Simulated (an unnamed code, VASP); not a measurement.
**TaTeS: VASP beside the unnamed code**

Wanted: the spread between two codes on one cell, functional and k mesh. The cell is invented: As first built, before any earlier steps moved the atoms (in the runner's words): it takes the TaSeS structure with some of its atoms replaced by other elements, volume scaled by an estimate. It may not be a known or stable phase. The cell is a member of a volume series, scaled by 0.94 from a relaxed one, so a pressure remains.

Program: the unnamed code. Level of theory: plane waves, with VASP 6.6.1 beside it; single point at BLYP. Results are calculated unless marked as measured.

### Step 1. The structure

Symmetry: P3m1, No. 156, trigonal system. The conventional cell has a = 3.581 Å, b = 3.581 Å, c = 8.563 Å, α = 90.00°, β = 90.00°, γ = 120.00°. Nearest to Ta lie 3 S at 2.46 Å and 3 Te at 2.81 Å. Nearest to Te lie 3 Ta at 2.81 Å. Nearest to S lie 3 Ta at 2.46 Å. As first built, before any earlier steps moved the atoms (in the runner's words): sites of the TaSeS structure (space group 156) filled with other elements, volume scaled by an estimate. Farther neighbours and most contacts between anions are not listed.

Coordinates:

```xyz
3
Lattice="3.5808 0.0000 0.0000 -1.7904 3.1010 0.0000 0.0000 0.0000 8.5634" Properties=species:S:1:pos:R:3 pbc="T T T"
Ta    0.0000    0.0000    0.1872
Te    1.7904    1.0337    6.8525
S     0.0000    2.0674    1.5237
```

### Step 2. VASP: single point, BLYP, volume scaled by 0.94

A single point gives forces, pressure and levels at one fixed geometry, so differences don't come from the geometry; what else differs is listed under the comparison.

Lines of VASP's logs that name or quote its potential files are left out.

The input, INCAR:

```
SYSTEM = TaTeS
PREC = Accurate
ENCUT = 400
EDIFF = 1E-06
NELM = 100
ISMEAR = -1
SIGMA = 0.05
LREAL = .FALSE.
ALGO = Normal
GGA = B5
ALDAX = 1
AGGAX = 1
AGGAC = 1
ALDAC = 0
NBANDS = 17
LORBIT = 11
LWAVE = .FALSE.
LCHARG = .FALSE.
ISIF = 2
```

The input, POSCAR:

```
TaTeS
1.0
    3.5807689461      0.0000000000      0.0000000000
   -1.7903844730      3.1010363307      0.0000000000
    0.0000000000      0.0000000000      8.5634396072
Ta Te S
1 1 1
Direct
    0.0000000000      0.0000000000      0.0218637204
    0.6666666700      0.3333333300      0.8002057846
    0.3333333300      0.6666666700      0.1779304949
```

The input, KPOINTS:

```
Automatic mesh
0
Gamma
8 8 3
0 0 0
```

PAW data sets: Ta_pv, Te and S (PBE family, release 64).

Launch:

```sh
> mpirun -np 1 vasp_std
```

Numbers of over 12 decimals in the logs are rounded to 6 here.

The program printed:

```text
[banner, memory and clock lines left out]
running    1 mpi-ranks, on    1 nodes
 distrk:  each k-point on    1 cores,    1 groups
 distr:  one band on    1 cores,    1 groups

 POSCAR found type information on POSCAR TaTeS
 POSCAR found :  3 types and       3 ions
|                                                                             |
|               ----> ADVICE to this user running VASP <----                  |
|                                                                             |
|     You enforced a specific xc type in the INCAR file but a different       |
|     [... a line on the potential file left out ...]
|     I HOPE YOU KNOW WHAT YOU ARE DOING!                                     |
|                                                                             |

 LDA part: xc-table for (Slater(with rela. corr.)+VWN5), standard interpolation
 POSCAR, INCAR and KPOINTS ok, starting setup
 FFT: planning ... GRIDC
 FFT: planning ... GRID_SOFT
 FFT: planning ... GRID
 WAVECAR not read
 entering main loop
       N       E                     dE             d eps       ncg     rms          rms(c)
DAV:   1     0.112669740017E+03    0.11267E+03   -0.93622E+03   922   0.935E+02
DAV:   2    -0.131147882816E+02   -0.12578E+03   -0.12368E+03  1091   0.228E+02
DAV:   3    -0.196979636827E+02   -0.65832E+01   -0.65005E+01  1167   0.496E+01
DAV:   4    -0.198182553383E+02   -0.12029E+00   -0.12015E+00  1284   0.697E+00
DAV:   5    -0.198196477134E+02   -0.13924E-02   -0.13922E-02  1221   0.641E-01    0.157E+01
DAV:   6    -0.185853647815E+02    0.12343E+01   -0.69694E+00  1011   0.149E+01    0.878E+00
DAV:   7    -0.184640899959E+02    0.12127E+00   -0.14930E+00  1041   0.557E+00    0.416E+00
DAV:   8    -0.184344186484E+02    0.29671E-01   -0.20747E-01  1114   0.277E+00    0.973E-01
DAV:   9    -0.184333523834E+02    0.10663E-02   -0.10847E-02  1124   0.665E-01    0.369E-01
DAV:  10    -0.184331144092E+02    0.23797E-03   -0.31767E-03  1029   0.349E-01    0.101E-01
DAV:  11    -0.184331433787E+02   -0.28970E-04   -0.26445E-04  1040   0.979E-02    0.498E-02
DAV:  12    -0.184331570875E+02   -0.13709E-04   -0.89303E-05  1033   0.603E-02    0.259E-02
DAV:  13    -0.184331570794E+02    0.80333E-08   -0.54741E-05   924   0.459E-02    0.120E-02
DAV:  14    -0.184331564635E+02    0.61597E-06   -0.85985E-06  1160   0.164E-02
   1 F= -.18433156E+02 E0= -.18419249E+02  d E =-.278152E-01
```

From OUTCAR (step 2):

```text
ion  position               nearest neighbor table
   1  0.000  0.000  0.022-   3 2.46   3 2.46   3 2.46   2 2.81   2 2.81   2 2.81
   2  0.667  0.333  0.800-   1 2.81   1 2.81   1 2.81
   3  0.333  0.667  0.178-   1 2.46   1 2.46   1 2.46

  LATTYP: Found a hexagonal cell.
 ALAT       =     3.5807689461
 C/A-ratio  =     2.3915085659

 Subroutine GETGRP returns: Found  6 space group operations
 (whereof  6 operations were pure point group operations)

The static configuration has the point symmetry C_3v.

 Found     25 irreducible k-points:

   k-points           NKPTS =     25   k-points in BZ     NKDIM =     25   number of bands    NBANDS=     17

   dimension x,y,z NGX =    24 NGY =   24 NGZ =   56
   dimension x,y,z NGXF=    48 NGYF=   48 NGZF=  112

   ENCUT  =  400.0 eV  29.40 Ry    5.42 a.u.   5.84  5.84 13.96*2*pi/ulx,y,z

   NELECT =      23.0000    total number of electrons

 k-points in reciprocal lattice and weights: Automatic mesh
   0.00000000  0.00000000  0.00000000       0.005
   0.12500000 -0.00000000  0.00000000       0.031
   0.25000000 -0.00000000  0.00000000       0.031
   0.37500000  0.00000000  0.00000000       0.031
   0.50000000 -0.00000000  0.00000000       0.016
   0.12500000  0.12500000  0.00000000       0.031
   0.25000000  0.12500000  0.00000000       0.062
   0.37500000  0.12500000  0.00000000       0.062
   0.25000000  0.25000000  0.00000000       0.031
[...]
0.25000000  0.25000000  0.33333333       0.062
   0.37500000  0.25000000  0.33333333       0.062

 average (electrostatic) potential at core
       1 -40.3223       2 -91.0684       3 -88.2565

 E-fermi :   3.7626

 k-point     1 :       0.0000    0.0000    0.0000
  band No.  band energies     occupation
    ...
      7      -0.1733      2.00000
      8      -0.1733      2.00000
      9       1.1865      2.00000
     10       3.7189      1.41135
     11       3.7189      1.41134
     12       4.0959      0.00254
     13       4.0959      0.00254
     14       4.3097      0.00004
     15       7.2333      0.00000
     16       7.7735      0.00000
    ...

 k-point     2 :       0.1250   -0.0000    0.0000
  band No.  band energies     occupation
    ...
      7      -0.5991      2.00000
      8      -0.1068      2.00000
      9       1.5095      2.00000
     10       2.3729      2.00000
     11       3.0401      2.00000
     12       3.8748      0.19189
     13       4.7870      0.00000
     14       4.8658      0.00000
     15       6.9906      0.00000
     16       7.5963      0.00000
    ...

 k-point     3 :       0.2500   -0.0000    0.0000
  band No.  band energies     occupation
    ...
      8      -0.0170      2.00000
      9       0.3596      2.00000
     10       1.7463      2.00000
     11       2.5426      2.00000
     12       3.4329      1.99727
     13       5.0397      0.00000
     14       5.2447      0.00000
     15       7.0518      0.00000
     16       7.5580      0.00000
     17       8.6897      0.00000

  Total        2.6702296      2.6702286      2.7597936      0.0000000     -0.0000000      0.0000000
  in kB       44.9912221     44.9912064     46.5003047      0.0000000     -0.0000000      0.0000000
  external PRESSURE =      45.4942444 kB  Pullay stress =       0.0000000 kB

  energy-cutoff  :      400.00
  volume of cell :       95.09
      direct lattice vectors                 reciprocal lattice vectors
     3.580768946  0.000000000  0.000000000     0.279269625  0.161236421  0.000000000
    -1.790384473  3.101036331  0.000000000     0.000000000  0.322472842  0.000000000
     0.000000000  0.000000000  8.563439607     0.000000000  0.000000000  0.116775507

 POSITION                                       TOTAL-FORCE (eV/Angst)
 -----------------------------------------------------------------------------------
      0.00000      0.00000      0.18723         0.000000      0.000000      0.059122
      1.79038      1.03368      6.85251         0.000000      0.000000     -0.871045
     -0.00000      2.06736      1.52370        -0.000000      0.000000      0.811923
 -----------------------------------------------------------------------------------
    total drift:                                0.000004      0.000000     -0.000254

  FREE ENERGIE OF THE ION-ELECTRON SYSTEM (eV)
  ---------------------------------------------------
  free  energy   TOTEN  =       -18.4331564635 eV

  energy  without entropy=      -18.4053412363  energy(sigma->0) =      -18.41924885

 total charge
# of ion       s       p       d       tot
------------------------------------------
    1        0.290   6.162   2.329   8.781
    2        1.400   2.030   0.053   3.484
    3        1.354   2.412   0.000   3.766
--------------------------------------------------
tot          3.044  10.604   2.382  16.030

[... 3 further parts left out ...]
```

The run ends at a pressure of 4.55 GPa, with forces up to 0.87 eV/Å.

### Step 3. The unnamed code: single point, BLYP, volume scaled by 0.94

The unnamed code runs on its default PAW (the set named soft_2) files.

The same cell, functional (in two slightly different forms), mesh and smearing now go to the unnamed code, which takes its cutoff from its data sets.

The input, input.yaml:

```yaml
crystal:
  lattice:
    - [3.5807689461, 0.0, 0.0]
    - [-1.790384473, 3.1010363307, 0.0]
    - [0.0, 0.0, 8.5634396072]
  atoms:
    - { symbol: Ta, position: [0.0, 0.0, 0.0218637204] }
    - { symbol: Te, position: [0.66666667, 0.33333333, 0.8002057846] }
    - { symbol: S, position: [0.33333333, 0.66666667, 0.1779304949] }
hamiltonian:
  xc: blyp
  pseudopotentials: { kind: paw }
kpoints:
  mp_grid: { grid: [8, 8, 3] }
scf:
  occupations: { method: fermi_dirac, width: 0.05 }
  n_extra_bands: 4
output:
  forces: true
  stress: true
  eigenvalues: true
```

Launch:

```sh
> dft run input.yaml --threads 2 --pin off --max-ram 4608MiB --backend cpu --events-out ev --progress --plain --runs-dir out
```

The program printed:

```text
scf.n_extra_bands = 4 over 18 filled bands (N_el = 35.0): the run solves 22 bands
Engine: dft, aarch64-unknown-linux-gnu
Pseudopotentials: kind: paw
Pseudopotential: Ta, paw, valence charge 13, recommended cutoff 420 eV (normal), Ta.paw
Pseudopotential: Te, paw, valence charge 16, recommended cutoff 420 eV (normal), Te.paw
Pseudopotential: S, paw, valence charge 6, recommended cutoff 420 eV (normal), S.paw
Functional definition: BLYP
  parameter beta = 0.0042
  parameter a = 0.04918
  parameter b = 0.132
  parameter c = 0.2533
  parameter d = 0.349
  exchange = b88_x(beta = beta)
  correlation = lyp_c(a = a, b = b, c = c, d = d)
Crystal: 3 atoms, lattice volume = 95.089 Å³
Basis set: ecut = 420 eV, 1835 PW (Γ), exchange–correlation on 48×48×120 points (8 copies of the dense FFT grid, shifted against one another)
Bands: 22, of which v1, the nominal top of the filled ones, is band 18 counted from 1 (17 counted from 0)
Symmetry: 6 space group operations
Space group: P3m1 (ITA 156), of the structure as read, at distance tolerance 4.6e-5 Å
k-points: 25 of 192 (time reversal used)
Non-local potential: Ta, projectors of the file, l = 0: 3, l = 1: 2, l = 2: 2, l = 3: 1
Non-local potential: Te, projectors of the file, l = 0: 2, l = 1: 2, l = 2: 2, l = 3: 2
Non-local potential: S, projectors of the file, l = 0: 2, l = 1: 2, l = 2: 2
PAW form: soft (Blöchl's): semilocal exchange-correlation on the pseudo side does not see the compensation charge
PAW frozen core: Ta, regenerated for the run's functional, and the local potential with it (the file was generated under x = pbe(κ = 0.804, μ = 0.219515), c = pbe(β = 0.066725))
PAW frozen core: Te, regenerated for the run's functional, and the local potential with it (the file was generated under x = pbe(κ = 0.804, μ = 0.219515), c = pbe(β = 0.066725))
PAW frozen core: S, regenerated for the run's functional, and the local potential with it (the file was generated under x = pbe(κ = 0.804, μ = 0.219515), c = pbe(β = 0.066725))
PAW one-centre angular grid: Ta, 590 points (default); XC on 64 Gauss nodes
PAW one-centre angular grid: Te, 590 points (default); XC on 64 Gauss nodes
PAW one-centre angular grid: S, 110 points (default); XC on 64 Gauss nodes
Initial density: superposition of atomic densities (neutral atoms: chi_scale 0, normalization atom), corrected by the library's trained network
Initial wavefunctions: pseudopotential atomic-orbital guess
Functional: x = b88, c = lyp
SCF iter   1: F=—  HF=-17861.862811 eV  |F-HF|=—  |Δ(HF+E_count)|=         —  Δρ=7.00e-3  dr2=1.28e-1  ethr=1.77e-3  ⟨swp⟩=6.2  Hψ=2814  notcnv=0
preconditioner: auto → LDOS  [metal: Δε(μ)=0.122 eV  Ē_g=7.819 eV  σ=0.050 eV  W_gap=0.48  n_scr=24 (ndim 8)  ℏωp=15.7 eV  f_vac=0.266  D(μ)=3.69/eV (n_scr^D=36)  β→1.0]
SCF iter   2: F=—  HF=-17861.836181 eV  |F-HF|=—  |Δ(HF+E_count)|=   2.66e-2  Δρ=2.45e-3  dr2=1.24e-2  ethr=3.66e-4  ⟨swp⟩=2.1  Hψ=1000  notcnv=0
SCF iter   3: F=—  HF=-17861.836130 eV  |F-HF|=—  |Δ(HF+E_count)|=   5.13e-5  Δρ=1.08e-3  dr2=3.22e-3  ethr=3.54e-5  ⟨swp⟩=2.0  Hψ=867  notcnv=0
SCF iter   4: F=—  HF=-17861.835680 eV  |F-HF|=—  |Δ(HF+E_count)|=   4.49e-4  Δρ=3.54e-4  dr2=2.76e-4  ethr=9.20e-6  ⟨swp⟩=2.2  Hψ=798  notcnv=0
SCF iter   5: F=—  HF=-17861.835631 eV  |F-HF|=—  |Δ(HF+E_count)|=   4.92e-5  Δρ=1.66e-4  dr2=3.08e-5  ethr=7.90e-7  ⟨swp⟩=2.0  Hψ=942  notcnv=0
SCF iter   6: F=—  HF=-17861.835580 eV  |F-HF|=—  |Δ(HF+E_count)|=   5.11e-5  Δρ=5.76e-5  dr2=5.30e-6  ethr=8.81e-8  ⟨swp⟩=2.0  Hψ=964  notcnv=0
SCF iter   7: F=—  HF=-17861.835580 eV  |F-HF|=—  |Δ(HF+E_count)|=   3.71e-7  Δρ=2.15e-5  dr2=5.02e-7  ethr=1.51e-8  ⟨swp⟩=2.0  Hψ=910  notcnv=0
SCF iter   8: F=-17861.835580 eV  HF=-17861.835580 eV  |F-HF|=4.36e-8  |Δ(HF+E_count)|=   2.95e-8  Δρ=6.44e-6  dr2=7.74e-8  ethr=2.86e-10  ⟨swp⟩=7.0  Hψ=2604  notcnv=0
SCF 1 converged in 8 iterations: F = -17861.835580 eV  dr2 = 7.74e-8
  greatest PAW one-centre occupation: 1.000 electrons in one spin orbital (limit 2), on the Ta atom at site 0 (counted from 0), in its partial waves of l = 0
SCF converged after 8 iterations
Free energy (F): -17861.835580 eV
Harris-Foulkes:  -17861.835580 eV  (|F-HF|=4.36e-8)
Internal energy: -17861.807833 eV  (E = F + TS)
E sigma→0 (E₀):  -17861.821707 eV
Entropy (-TS):   -0.027747 eV (-9.249 meV/atom)
Fermi energy:    7.497298 eV
--- Per-component energies (eV) ---
  E_band       = -550.186804
  E_kinetic    = 656.578658
  E_local      = -4782.449463  (includes V_loc(G=0)·N_el)
  E_nonlocal   = -268.977667
  E_hartree    = 2363.907148
  E_xc         = -434.329705
  E_vxc        = -387.497084  (∫ρ·V_xc dr)
  E_paw        = -13711.484407  (= ΣΔE_a)
  E_vpaw       = -495.666752  (= ΣTr[D̂ρ^β])
  E_aug_tail   = -0.000038  (compensation charges beyond the density's cutoff)
  E_ewald      = -1685.277234
  E_core_change = 0.224873  (= ΣΔE_core)
  E_smearing   = -0.027747  (= −TS)
  E_closure    = -0.000000  (closes the sum)
  Σ components = -17861.835580   (vs F -17861.835580, Δ=0.00e0)
--- Forces (eV/Å), atoms counted from 1 ---
  atom   1  Ta     0.00000000    -0.00000000     0.01895636
  atom   2  Te     0.00000000    -0.00000000    -0.78499520
  atom   3  S     -0.00000000     0.00000000     0.76609033
  max |Σ_I F_I| component: 5.15e-5 eV/Å
--- Stress (GPa, compression-positive) ---
        4.236702       0.000000       0.000000
        0.000000       4.236702      -0.000000
        0.000000      -0.000000       4.318056
  P = ⅓ Tr σ = 4.2638 GPa (42.638 kbar)
--- Band table (eV; the first three rows and the last of 25) ---
  k-point 0: bands = [... 14 lower, 4.9134, 7.4596, 7.4596, 7.8198, 7.8198, 8.0449, 10.9476, 11.4880]
  k-point 1: bands = [... 14 lower, 4.7655, 7.4595, 7.4595, 7.8185, 7.8185, 8.1617, 11.3496, 11.4932]
  k-point 2: bands = [... 14 lower, 5.2378, 6.1051, 6.7770, 7.6113, 8.5135, 8.5918, 10.7106, 11.3146]
  k-point 24: bands = [... 14 lower, 3.9205, 4.1911, 4.6471, 8.0621, 8.7830, 8.9574, 10.7463, 11.6593]
```

The job ended after 5 s (2 threads of Arm Neoverse N1, shared host; peak memory 0.35 GiB).

The column dr2 measures how far the density is from self-consistency, as an energy; F and HF (Harris–Foulkes) agree once it is small.

The run ends at a pressure of 4.26 GPa, with forces up to 0.78 eV/Å.

### Step 4. Side by side

Known differences besides the potentials themselves: the data sets hold 35 valence electrons in the unnamed code (default PAW (the set named soft_2) files) and 23 in VASP; the cutoff is 420 eV in the unnamed code and 400 eV in VASP; the unnamed code makes its cores anew for this functional, VASP keeps those of its PBE data sets; VASP leaves aspherical gradient terms in its spheres out (LASPH is not set), the unnamed code keeps them; VASP's log shows a relativistic correction to its local exchange, the unnamed code's none. Total energies have different zeros and are not compared.

Both answers:

```csv
quantity,unnamed code,VASP,difference
pressure (GPa),4.26,4.55,-0.29
```

Forces (eV/Å; atoms numbered as in POSCAR):

```csv
atom,"unnamed code x, y, z","VASP x, y, z"
Ta1,"0.000, 0.000, 0.019","0.000, 0.000, 0.059"
Te2,"0.000, 0.000, -0.785","0.000, 0.000, -0.871"
S3,"0.000, 0.000, 0.766","0.000, 0.000, 0.812"
```

The forces differ by 35 meV/Å r.m.s., which is 8.8 % of the r.m.s. force of 0.40 eV/Å (both taken over all components).

### Step 5. Other set-ups

Further runs change the set-up of one program: the unnamed code's method, potentials or start, or VASP's data sets, cutoff or form of LDA. The table gives the unnamed code less VASP for each quantity, since a change that brings one quantity closer may part another.

```csv
run,r.m.s. force difference (meV/Å),pressure (GPa)
as above,35,-0.29
The unnamed code's larger PAW set (cutoff 640 eV),33,-0.26
norm-conserving potentials (cutoff 1120 eV),37,-0.25
```

Wall times of the further runs, in the table's order: the unnamed code 15 s and the unnamed code 28 s, on 2 threads of Arm Neoverse N1, shared host.

### Step 6. VASP: single point, BLYP, volume scaled by 0.98

With cell and atoms fixed, the geometry can't cause a difference; cores, projectors, grids and the points listed under the comparison can. The cell compared in this pair holds 99.14 Å³, against 95.09 Å³ for the pair before.

INCAR is that of step 2.

The input, POSCAR:

```
TaTeS
1.0
    3.6308561177      0.0000000000      0.0000000000
   -1.8154280588      3.1444130861      0.0000000000
    0.0000000000      0.0000000000      8.6832235071
Ta Te S
1 1 1
Direct
    0.0000000000      0.0000000000      0.0218637204
    0.6666666700      0.3333333300      0.8002057846
    0.3333333300      0.6666666700      0.1779304949
```

KPOINTS is that of step 2.

Launch:

```sh
> mpirun -np 1 vasp_std
```

The program printed:

```text
[banner, memory and clock lines left out]
running    1 mpi-ranks, on    1 nodes
[...]
[... a notice as in an earlier step ...]

 LDA part: xc-table for (Slater(with rela. corr.)+VWN5), standard interpolation
 POSCAR, INCAR and KPOINTS ok, starting setup
[...]
entering main loop
       N       E                     dE             d eps       ncg     rms          rms(c)
DAV:   1     0.108353838258E+03    0.10835E+03   -0.95009E+03   970   0.933E+02
DAV:   2    -0.133276809336E+02   -0.12168E+03   -0.11958E+03  1100   0.223E+02
DAV:   3    -0.198870419525E+02   -0.65594E+01   -0.65100E+01  1156   0.490E+01
DAV:   4    -0.200179112367E+02   -0.13087E+00   -0.13072E+00  1314   0.704E+00
[...]
DAV:  12    -0.185074690658E+02   -0.95213E-05   -0.11487E-04  1090   0.648E-02    0.265E-02
DAV:  13    -0.185074665053E+02    0.25605E-05   -0.24842E-05   953   0.330E-02    0.121E-02
DAV:  14    -0.185074661790E+02    0.32636E-06   -0.79573E-06  1101   0.145E-02
   1 F= -.18507466E+02 E0= -.18492898E+02  d E =-.291364E-01
```

Parts of OUTCAR (step 6):

```text
  Total        0.8287821      0.8287818      0.8898404      0.0000000     -0.0000000      0.0000000
  in kB       13.3943408     13.3943362     14.3811325      0.0000000     -0.0000000      0.0000000
  external PRESSURE =      13.7232698 kB  Pullay stress =       0.0000000 kB

 POSITION                                       TOTAL-FORCE (eV/Angst)
 -----------------------------------------------------------------------------------
      0.00000      0.00000      0.18985        -0.000000      0.000000      0.019672
      1.81543      1.04814      6.94837         0.000000      0.000000     -0.272582
     -0.00000      2.09628      1.54501        -0.000000      0.000000      0.252911
 -----------------------------------------------------------------------------------
    total drift:                                0.000004     -0.000000     -0.000428

  FREE ENERGIE OF THE ION-ELECTRON SYSTEM (eV)
  ---------------------------------------------------
  free  energy   TOTEN  =       -18.5074661790 eV

  energy  without entropy=      -18.4783297394  energy(sigma->0) =      -18.49289796

[... 1 part as in an earlier step ...]

[... 2 further parts left out ...]
[key lines of the parts left out:]
E-fermi :   3.4341
```

The run ends at a pressure of 1.37 GPa, with forces up to 0.27 eV/Å.

(Continued in part 2 of 2.)

[Lines on the potential files, build, host, timing and source positions are cut from VASP's logs without a mark.]

[Logs are printed without paths, hosts, clocks, repeated set-up lines and the standing remarks that a program may print on its own settings, such as how far it seeks lower states.]

[Hosts, paths, dates, database ids (printed as entryN), source tags and the programs' standing remarks are cut or masked in the printed files.]
